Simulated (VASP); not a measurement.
# BN (Qingsongite): quasiparticle gap against share of exact exchange, fitted and tested on a withheld row

System: BN (Qingsongite), 1 N and 1 B in the cell, space group F-43m. Cell as run: a = 2.556, b = 2.556, c = 2.556 Å, angles 60.0, 60.0, 60.0°, 2 atoms. From the study “GW on BN (Qingsongite)”.

Method: GW series: G0W0 on PBE, G0W0 on HSE with 0.08 exact exchange, G0W0 on HSE with 0.16 exact exchange, G0W0 on HSE with 0.25 exact exchange, G0W0 on HSE with 0.33 exact exchange, G0W0 on HSE with 0.42 exact exchange, G0W0 on HSE with 0.50 exact exchange; plane waves and PAW (VASP 6.6.1).

G0W0 on a 6x6x6 mesh.

The table, with one value held back:

```csv
share of exact exchange,quasiparticle gap (eV)
0,5.8326
0.08,5.9978
0.16,6.1576
0.25,?
0.33,6.4872
0.42,6.6557
0.5,6.8024
```

What quasiparticle gap should the row at share of exact exchange = 0.25 hold? Fit a suitable law to the other rows.

**Law.** To first order the levels move in proportion to the share of exact exchange, so the gap is fitted as a straight line in it. In symbols, E_g = c0 + c1 a, with quasiparticle gap in eV.

**Fit.** Least squares on 6 rows: the means are 0.248333 for a and 6.32222 for the value; the sums about the means are Sxx = 0.197283 and Sxy = 0.382307. So c1 = Sxy/Sxx = 1.93786 and c0 = 6.32222 − c1 × 0.248333 = 5.84098.

```csv
share of exact exchange,a,computed,fit,computed − fit
0,0,5.8326,5.84098,-0.00838
0.08,0.08,5.9978,5.99601,0.00179
0.16,0.16,6.1576,6.15104,0.00656
0.33,0.33,6.4872,6.48047,0.00673
0.42,0.42,6.6557,6.65488,0.00082
0.5,0.5,6.8024,6.80991,-0.00751
```

The slope is 0.194 eV for each 0.1 of exact exchange.

**Prediction.** At share of exact exchange = 0.25, a = 0.25, so the law predicts 6.32545 eV. The computed value is 6.3364 eV, 0.01096 above the prediction (0.2 % of it). The row lies between fitted rows, so this is an interpolation. The miss is 1.8 times the rms residual of the fit, 0.00604.

Measured cost of this study's runs, whether or not they are used above (VASP, PBE, BN, 2 atoms, k-mesh 6×6×6, cutoff 450 eV), all on 8 MPI ranks of AMD EPYC 9R45 (Zen 5), shared host:

| run | bands | screening cutoff | wall time |
| --- | --- | --- | --- |
| SCF and bands | – | – | 1.8 s |
| empty bands | – | – | 1.4 s |
| G0W0 | 40 | 120 eV | 12 s |
| SCF | – | – | 1 s |

Each time is that of one step. Some steps read the files of earlier runs, which need not all be listed here.

[Lines on the potential files, build, host, timing and source positions are cut from VASP's logs without a mark.]

[Logs are printed without paths, hosts, clocks, repeated set-up lines and the standing remarks that a program may print on its own settings, such as how far it seeks lower states.]

[Hosts, paths, dates, database ids (printed as entryN), source tags and the programs' standing remarks are cut or masked in the printed files.]

[Pressures printed for these runs are not shown converged in the cutoff: they can be off by several GPa and have the wrong sign.]

[In band tables of VASP the shares of atoms and orbitals are scaled to a sum of 1 inside the atoms' spheres.]
